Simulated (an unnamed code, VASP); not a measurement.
# Cross-check of MoSe2 between VASP and the unnamed code, part 3 of 3

Aim: how closely do two programs agree when they are given the same cell, functional and k mesh? The cell is taken from a series of runs on this material, whose earlier steps may have relaxed, scaled, displaced or heated it; both programs get it as it stands.

VASP 6.6.1 and the unnamed code.

So far: The structure; VASP: zone-centre phonons, LDA.

## 3. The unnamed code: zone-centre phonons, LDA

Level of this step: the unnamed code beside VASP: Kohn-Sham DFT, plane waves, LDA (unnamed code).

The unnamed code runs on its PAW soft_1 files.

The same cell, functional (in two slightly different forms) and mesh now go to the unnamed code, which takes its cutoff from its data sets.

input.yaml reads:

```yaml
crystal:
  lattice:
    - [3.2558334823, 0.0, 0.0]
    - [-1.6279167412, 2.8196345062, 0.0]
    - [0.0, 0.0, 12.9358205088]
  atoms:
    - { symbol: Se, position: [0.3333333333, 0.6666666667, 0.6219759503] }
    - { symbol: Se, position: [0.6666666667, 0.3333333333, 0.1219759503] }
    - { symbol: Se, position: [0.3333333333, 0.6666666667, 0.8780240497] }
    - { symbol: Se, position: [0.6666666667, 0.3333333333, 0.3780240497] }
    - { symbol: Mo, position: [0.3333333333, 0.6666666667, 0.25] }
    - { symbol: Mo, position: [0.6666666667, 0.3333333333, 0.75] }
kpoints:
  mp_grid: { grid: [12, 12, 3] }
hamiltonian:
  xc: lda
  pseudopotentials: { kind: paw, paw: { folder: soft_1 }, xc_functional: pbe }
scf:
  occupations: { method: fixed }
output:
  eigenvalues: true
phonons:
  method: dfpt
  dielectric: true
  rigid_motions: translations
```

Command:

```bash
dft run input.yaml --threads 8 --pin off --max-ram 16384MiB --backend cpu --events-out ev --progress --plain --runs-dir out
```

Numbers of over 12 decimals in the logs are rounded to 6 here.

Log:

```text
Engine: dft, aarch64-unknown-linux-gnu
Pseudopotentials: kind: paw
Pseudopotential: Se, paw, valence charge 16, recommended cutoff 420 eV (normal), soft_1/Se.paw
Pseudopotential: Mo, paw, valence charge 14, recommended cutoff 420 eV (normal), soft_1/Mo.paw
Functional definition: SPW92
  exchange = slater_x
  correlation = pw_c
Crystal: 6 atoms, lattice volume = 118.754 Å³
Basis set: ecut = 420 eV, 2371 PW (Γ), exchange–correlation on 48×48×180 points (8 copies of the dense FFT grid, shifted against one another)
Bands: 56, of which v1, the nominal top of the filled ones, is band 46 counted from 1 (45 counted from 0)
Symmetry: 24 space group operations
k-points: 121 of 432 (irreducible under 2 space group operations, time reversal used)
Non-local potential: Se, projectors of the file, l = 0: 2, l = 1: 2, l = 2: 3, l = 3: 1
Non-local potential: Mo, projectors of the file, l = 0: 3, l = 1: 2, l = 2: 2, l = 3: 1
PAW form: soft (Blöchl's): semilocal exchange-correlation on the pseudo side does not see the compensation charge
PAW frozen core: Se, regenerated for the run's functional, and the local potential with it (the file was generated under x = pbe(κ = 0.804, μ = 0.219515), c = pbe(β = 0.066725))
PAW frozen core: Mo, regenerated for the run's functional, and the local potential with it (the file was generated under x = pbe(κ = 0.804, μ = 0.219515), c = pbe(β = 0.066725))
PAW one-centre angular grid: Se, 590 points (default); XC on 64 Gauss nodes
PAW one-centre angular grid: Mo, 590 points (default); XC on 64 Gauss nodes
Initial density: superposition of atomic densities (chi_scale 0.1, normalization cell, long waves kept (reshape's long-wave potential 0.09 eV rms))
Initial wavefunctions: pseudopotential atomic-orbital guess
Functional: x = slater, c = lda
SCF iter   1: F=—  HF=-31224.841176 eV  |F-HF|=—  |Δ(HF+E_count)|=         —  Δρ=4.35e-2  dr2=5.82e0  ethr=3.10e-3  ⟨swp⟩=4.8  Hψ=20785  notcnv=0  defer=766
preconditioner: auto → Resta (q_TF=auto, 2.615 Å⁻¹)  ε∞=6.3  [insulator: Δε(μ)=0.780 eV  Ē_g=8.889 eV  n_scr=40 (ndim 8)  ℏωp=20.4 eV  f_vac=0.020  ε∞_Penn≈6.3]
SCF iter   2: F=—  HF=-31223.688730 eV  |F-HF|=—  |Δ(HF+E_count)|=    1.15e0  Δρ=2.64e-2  dr2=1.50e0  ethr=3.10e-3  ⟨swp⟩=2.0  Hψ=9285  notcnv=0  defer=588
SCF iter   3: F=—  HF=-31223.274942 eV  |F-HF|=—  |Δ(HF+E_count)|=   4.14e-1  Δρ=1.21e-2  dr2=5.25e-1  ethr=1.63e-3  ⟨swp⟩=2.6  Hψ=9797  notcnv=0  defer=523
SCF iter   4: F=—  HF=-31223.206394 eV  |F-HF|=—  |Δ(HF+E_count)|=   6.85e-2  Δρ=3.32e-3  dr2=1.68e-2  ethr=5.71e-4  ⟨swp⟩=2.0  Hψ=8045  notcnv=0  defer=917
SCF iter   5: F=—  HF=-31223.203244 eV  |F-HF|=—  |Δ(HF+E_count)|=   3.15e-3  Δρ=7.24e-4  dr2=1.84e-3  ethr=1.83e-5  ⟨swp⟩=2.5  Hψ=11814  notcnv=0  defer=966
SCF iter   6: F=—  HF=-31223.203163 eV  |F-HF|=—  |Δ(HF+E_count)|=   8.13e-5  Δρ=2.43e-4  dr2=8.49e-5  ethr=2.00e-6  ⟨swp⟩=2.0  Hψ=12017  notcnv=0  defer=964
SCF iter   7: F=—  HF=-31223.203098 eV  |F-HF|=—  |Δ(HF+E_count)|=   6.51e-5  Δρ=9.45e-5  dr2=2.28e-5  ethr=9.23e-8  ⟨swp⟩=2.0  Hψ=11856  notcnv=0  defer=315
SCF iter   8: F=—  HF=-31223.203099 eV  |F-HF|=—  |Δ(HF+E_count)|=   1.19e-6  Δρ=3.77e-5  dr2=1.27e-6  ethr=2.47e-8  ⟨swp⟩=2.1  Hψ=8669  notcnv=0  defer=244
SCF iter   9: F=—  HF=-31223.203100 eV  |F-HF|=—  |Δ(HF+E_count)|=   1.07e-6  Δρ=6.89e-6  dr2=4.29e-8  ethr=1.38e-9  ⟨swp⟩=2.0  Hψ=9287  notcnv=0  defer=244
SCF iter  10: F=—  HF=-31223.203100 eV  |F-HF|=—  |Δ(HF+E_count)|=   3.40e-8  Δρ=1.91e-6  dr2=3.05e-9  ethr=4.66e-11  ⟨swp⟩=2.0  Hψ=9497  notcnv=0  defer=244
SCF iter  11: F=—  HF=-31223.203100 eV  |F-HF|=—  |Δ(HF+E_count)|=  8.91e-10  Δρ=4.55e-7  dr2=1.64e-10  ethr=3.31e-12  ⟨swp⟩=2.0  Hψ=8701  notcnv=0  defer=244
SCF iter  12: F=-31223.203100 eV  HF=-31223.203100 eV  |F-HF|=2.91e-11  |Δ(HF+E_count)|=  3.27e-11  Δρ=1.27e-7  dr2=4.25e-11  ethr=1.00e-12  ⟨swp⟩=13.4  Hψ=38377  notcnv=0
SCF 1 converged in 12 iterations: F = -31223.203100 eV  dr2 = 4.25e-11
  greatest PAW one-centre occupation: 1.000 electrons in one spin orbital (limit 2), on the Se atom at site 3 (counted from 0), in its partial waves of l = 2
NSCF: frozen V_eff on 4 k-points
DFPT response loops at Γ: preconditioner auto → Resta (q_TF=auto, 2.615 Å⁻¹)  ε∞=8.5 (no band partly filled); β = 1.00, the filter's whole step (`scf.mixing.beta` (0.50) is not read by the response loops at its default; to damp them type it under 1.00, their step now; it binds the ground state too); Broyden in place of MSR1
── the response to a field inside a basis, on 12×12×4 k-points: an SCF that follows is theirs, and a resumed run solves both again ──
Bands: 47, of which v1, the nominal top of the filled ones, is band 46 counted from 1 (45 counted from 0)
k-points: 84 of 576 (irreducible under 8 space group operations)
Initial density: handed on by an earlier stage of this run
Initial wavefunctions: pseudopotential atomic-orbital guess (no wavefunctions were taken with the density)
Eigensolver: Dense (84 Hₖ)
SCF iter   1: F=—  HF=-31222.990063 eV  |F-HF|=—  |Δ(HF+E_count)|=         —  Δρ=5.55e-4  dr2=1.27e-4  ethr=1.00e-1
preconditioner: auto → Resta (q_TF=auto, 2.615 Å⁻¹)  ε∞=9.9  [insulator: Δε(μ)=0.891 eV  Ē_g=6.844 eV  n_scr=40 (ndim 8)  ℏωp=20.4 eV  f_vac=0.039  ε∞_Penn≈9.9]
SCF iter   2: F=—  HF=-31222.990079 eV  |F-HF|=—  |Δ(HF+E_count)|=   1.69e-5  Δρ=3.22e-4  dr2=4.86e-5  ethr=1.38e-7
SCF iter   3: F=—  HF=-31222.990089 eV  |F-HF|=—  |Δ(HF+E_count)|=   9.78e-6  Δρ=7.72e-5  dr2=1.33e-5  ethr=5.28e-8
SCF iter   4: F=—  HF=-31222.990087 eV  |F-HF|=—  |Δ(HF+E_count)|=   2.20e-6  Δρ=2.31e-5  dr2=6.53e-7  ethr=1.44e-8
SCF iter   5: F=-31222.990087 eV  HF=-31222.990087 eV  |F-HF|=2.60e-8  |Δ(HF+E_count)|=   7.78e-8  Δρ=7.09e-6  dr2=5.50e-8  ethr=7.10e-10
SCF 1 converged in 5 iterations: F = -31222.990087 eV  dr2 = 5.50e-8
DFPT response loops at Γ: preconditioner auto → Resta (q_TF=auto, 2.615 Å⁻¹)  ε∞=8.2 (no band partly filled); β = 1.00, the filter's whole step (`scf.mixing.beta` (0.50) is not read by the response loops at its default; to damp them type it under 1.00, their step now; it binds the ground state too); Broyden in place of MSR1
SCF converged after 12 iterations
Free energy (F): -31223.203100 eV
Harris-Foulkes:  -31223.203100 eV  (|F-HF|=2.91e-11)
Internal energy: -31223.203100 eV  (E = F + TS)
E sigma→0 (E₀):  -31223.203100 eV
Fermi energy:    12.087997 eV
--- Per-component energies (eV) ---
  E_band       = -1664.141927
  E_kinetic    = 1295.535827
  E_local      = -12717.245939  (includes V_loc(G=0)·N_el)
  E_nonlocal   = -1093.373712
  E_hartree    = 6380.041558
  E_xc         = -692.608365
  E_vxc        = -805.026242  (∫ρ·V_xc dr)
  E_paw        = -14383.437465  (= ΣΔE_a)
  E_vpaw       = -1104.113746  (= ΣTr[D̂ρ^β])
  E_aug_tail   = -0.001415  (compensation charges beyond the density's cutoff)
  E_ewald      = -10021.928660
  E_core_change = 9.815071  (= ΣΔE_core)
  E_smearing   = -0.000000  (= −TS)
  E_closure    = 0.000000  (closes the sum)
  Σ components = -31223.203100   (vs F -31223.203100, Δ=0.00e0)
--- Band table (eV; the first three rows and the last of 121) ---
  k-point 0: bands = [... 42 lower, 10.6021, 10.9126, 11.2533, 12.0880, 14.6880, 14.6880, 14.7523, 14.7523, ... 6 higher]
  k-point 1: bands = [... 42 lower, 10.5913, 10.5913, 11.7131, 12.0052, 14.6956, 14.6956, 14.7228, 14.7228, ... 6 higher]
  k-point 2: bands = [... 42 lower, 10.6015, 10.9408, 11.4683, 11.9333, 14.4495, 14.4684, 14.5377, 14.6510, ... 6 higher]
  k-point 120: bands = [... 42 lower, 9.9196, 10.1163, 11.2316, 11.3063, 13.4174, 13.7282, 14.1075, 14.1990, ... 6 higher]
--- Phonons (Γ-DFPT): 4 representative perturbations + reference, on 121 of 432 k-points (Σ response iterations 14) ---
  k mesh reduced under 2 symmetry operations, with k and −k counted as one. Each operation leaves every solved perturbation unchanged. A smaller set is not considered because the run solves the response to a homogeneous field
  ASR residual: 2.286e-4 → 0.000e0 eV/Å²; symmetrization residual: 3.590e-5 eV/Å²
  ASR residual per site (eV/Å²): 2.38e-5 2.38e-5 2.38e-5 2.38e-5 2.29e-4 2.29e-4
  Γ frequencies (cm⁻¹): 0.00 0.00 0.00 25.00 25.00 36.35 168.96 168.96 170.25 170.25 242.69 244.42 288.45 288.45 288.60 288.60 352.49 355.45
  ε∞ (high-frequency dielectric tensor):
       16.498442     0.000000     0.000000
        0.000000    16.498442     0.000000
        0.000000     0.000000     8.102010
  ε⁰ (static dielectric tensor: ions relaxed, cell fixed):
       17.079148     0.000000     0.000000
        0.000000    17.079148     0.000000
        0.000000     0.000000     8.228732
  ε⁰ − ε∞ (ionic part):
        0.580707     0.000000     0.000000
        0.000000     0.580707     0.000000
        0.000000     0.000000     0.126722
  softest optical mode at Γ: 25.00 cm⁻¹; the repairs (sum rule, projections) moved no ω² at Γ by more than (1.69 cm⁻¹)²
  Born effective charges Z* (e; rows j = field, columns β = displacement):
    site 0:
         0.93324    0.00000   -0.00000
         0.00000    0.93324    0.00000
        -0.00000    0.00000    0.53246
    site 1:
         0.93324    0.00000    0.00000
         0.00000    0.93324   -0.00000
         0.00000   -0.00000    0.53246
    site 2:
         0.93324    0.00000    0.00000
         0.00000    0.93324   -0.00000
         0.00000   -0.00000    0.53246
    site 3:
         0.93324    0.00000   -0.00000
         0.00000    0.93324    0.00000
        -0.00000    0.00000    0.53246
    site 4:
        -1.86649   -0.00000    0.00000
        -0.00000   -1.86649    0.00000
         0.00000    0.00000   -1.06493
    site 5:
[...]
Z* charge neutrality: 3.406e-2 e pre-enforcement
  solved inside a basis spanned on kpoints, on 12×12×4 k-points, its susceptibility summed on 16×16×4: ε∞ is read to err by 9.8e-2, Z* by 2.7e-2 e (field_mesh: kpoints solves on kpoints); Z* is corrected for what the basis lacks
  optical modes at Γ without the LO–TO term, one row a degenerate level:
      ω (cm⁻¹)  modes    IR ((D/Å)²/amu)
[...]
optical modes at Γ + LO–TO along q̂ = [1.0000, 0.0000, 0.0000]:
      ω (cm⁻¹)  modes    IR ((D/Å)²/amu)
[...]
optical modes at Γ + LO–TO along q̂ = [0.0000, 1.0000, 0.0000]:
      ω (cm⁻¹)  modes    IR ((D/Å)²/amu)
[...]
optical modes at Γ + LO–TO along q̂ = [0.0000, 0.0000, 1.0000]:
      ω (cm⁻¹)  modes    IR ((D/Å)²/amu)
[...]
168.96      2             0.0000
        170.25      2             0.0000
        242.69      1             0.0000
        244.42      1             0.0000
        288.45      2             0.0000
        288.60      2             5.3862
        355.24      1             0.8767
        355.45      1             0.0000
```

Wall time 2.5 min (8 threads of Arm Neoverse V1, shared host); peak memory 3.4 GiB.

In the SCF lines HF is the Harris–Foulkes energy and dr2 the Hartree energy of the density residual, in eV; the loop may stop once dr2 is under the threshold and the program's other checks hold. Hψ counts applications of the Hamiltonian.

## 4. Differences

Known differences besides the potentials themselves: the two LDA forms differ slightly; fixed occupations in the unnamed code, narrow Gaussian smearing in VASP; VASP's response is taken on the typed mesh, the unnamed code refines its own for the field response alone; the data sets hold 92 valence electrons in the unnamed code (on its PAW soft_1 files) and 52 in VASP; the cutoff is 420 eV in the unnamed code and 500 eV in VASP; VASP's log shows a relativistic correction to its local exchange, the unnamed code's none. Total energies have different zeros and are not compared.

Both answers:

```csv
quantity,unnamed code,VASP,difference
ε∞ xx,16.50,16.51,-0.06 %
ε∞ yy,16.50,16.51,-0.06 %
ε∞ zz,8.10,8.13,-0.32 %
Born charge of Se1 (mean of the diagonal) (e),0.80,0.81,-0.01
Born charge of Mo5 (mean of the diagonal) (e),-1.60,-1.62,+0.02
optical mode 1 to 2 (cm⁻¹),25.0,24.9,+0.1
optical mode 3 (cm⁻¹),36.4,37.3,-0.9
optical mode 4 to 5 (cm⁻¹),169.0,169.5,-0.29 %
optical mode 6 to 7 (cm⁻¹),170.2,170.8,-0.31 %
optical mode 8 (cm⁻¹),242.7,244.5,-0.74 %
optical mode 9 (cm⁻¹),244.4,245.7,-0.54 %
optical mode 10 to 11 (cm⁻¹),288.4,289.4,-0.33 %
optical mode 12 to 13 (cm⁻¹),288.6,289.6,-0.34 %
optical mode 14 (cm⁻¹),352.5,354.6,-0.58 %
optical mode 15 (cm⁻¹),355.4,357.7,-0.62 %
```

Modes are paired by rising frequency, not by their patterns, so a pair may set unlike modes beside each other; they are those without the splitting of longitudinal modes.

## 5. Summary of results

```json
{"r.m.s. difference of the optical zone-centre modes, each program's sorted by frequency (zone-centre phonons, LDA)": "1.2 cm⁻¹", "difference in optical mode 8 (zone-centre phonons, LDA)": "-0.7 %"}
```

The r.m.s. difference of the optical zone-centre modes, each program's sorted by frequency is 1.2 cm⁻¹ (zone-centre phonons, LDA). The data sets hold unlike numbers of valence electrons (92 in the unnamed code and 52 in VASP), so part of the differences may come from the potentials. Among the rows given in per cent, the largest difference of the zone-centre phonons, LDA pair is in optical mode 8, -0.7 %. How closely two codes agree says nothing of how well the functional describes the real material.

[Lines on the potential files, build, host, timing and source positions are cut from VASP's logs without a mark.]

[Logs are printed without paths, hosts, clocks, repeated set-up lines and the standing remarks that a program may print on its own settings, such as how far it seeks lower states.]

[Hosts, paths, dates, database ids (printed as entryN), source tags and the programs' standing remarks are cut or masked in the printed files.]

[VASP runs that did not converge can be left out without a line of their own.]
